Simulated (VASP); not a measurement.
CdAu: single point with PBEsol

CdAu:

```
Cd Au
1.0
     3.34000    0.00000    0.00000
     0.00000    3.34000    0.00000
     0.00000    0.00000    3.34000
Cd Au
1 1
Direct
  0.50000 0.50000 0.50000
  0.00000 0.00000 0.05614
```

This cell differs from its parent crystal: all Au atoms moved +0.188 Å, as atom 2 along Cartesian [0 0 1].

* Program: VASP 6.6.1
* Task: single point
* Functional: PBEsol
* Potentials or basis: VASP PAW PBE potentials, release 64 (Cd, Au)
* Cutoff: 520 eV
* k mesh: 14 × 14 × 14
* Occupations: gaussian, width 0.15 eV
* Spin: no spin polarisation
* Dipole correction: no
* Further INCAR settings: ALGO = Fast; EDIFF = 1e-07; NBANDS = 18

```yaml
Pressure: -0.2 GPa
Largest_force: 0.679 eV/Å
```

Forces on the atoms (eV/Å):
```
Cd   0.000  0.000  0.679
Au   0.000  0.000 -0.679
```

Stress tensor (GPa, compression positive):
```
 0.26  0.00  0.00
 0.00  0.26  0.00
 0.00  0.00 -1.16
```

Levels at points of the mesh, in eV from the Fermi level:
```
           k point  band 8  band 9  band 10  band 11  band 12  band 13  band 14  band 15  band 16  band 17
(0.00, 0.00, 0.00)   -4.88   -3.64    -3.64    -3.60     4.80     4.80     4.97     7.99    11.66    11.77
(0.50, 0.00, 0.00)   -4.92   -4.54    -4.41    -3.78    -2.63     9.94     9.99    10.50    11.03    11.06
(0.00, 0.00, 0.50)   -4.75   -4.56    -4.56    -3.81    -2.57    10.11    10.11    10.50    11.02    11.40
(0.50, 0.50, 0.00)   -3.85   -3.85    -3.23    -1.61    -1.61     0.42     2.38    11.09    11.63    11.63
(0.00, 0.50, 0.50)   -3.80   -3.77    -3.22    -1.65    -1.62     0.43     2.35    10.98    11.50    11.51
(0.50, 0.50, 0.50)   -5.67   -3.19    -3.18     1.95     2.19     3.66     3.66     3.93     5.38     5.60
```

Wall time 73 s on 1 thread of Intel(R) Xeon(R) 6975P-C (Granite Rapids), with other jobs on the host, peak memory 0.32 GiB.

Caveat: the cell differs from its parent crystal (all Au atoms moved +0.188 Å, as atom 2 along Cartesian [0 0 1]); the PAW data sets were made with another functional, which shifts forces and pressure a little; spin-orbit coupling is left out, which moves the levels of the heavy elements.
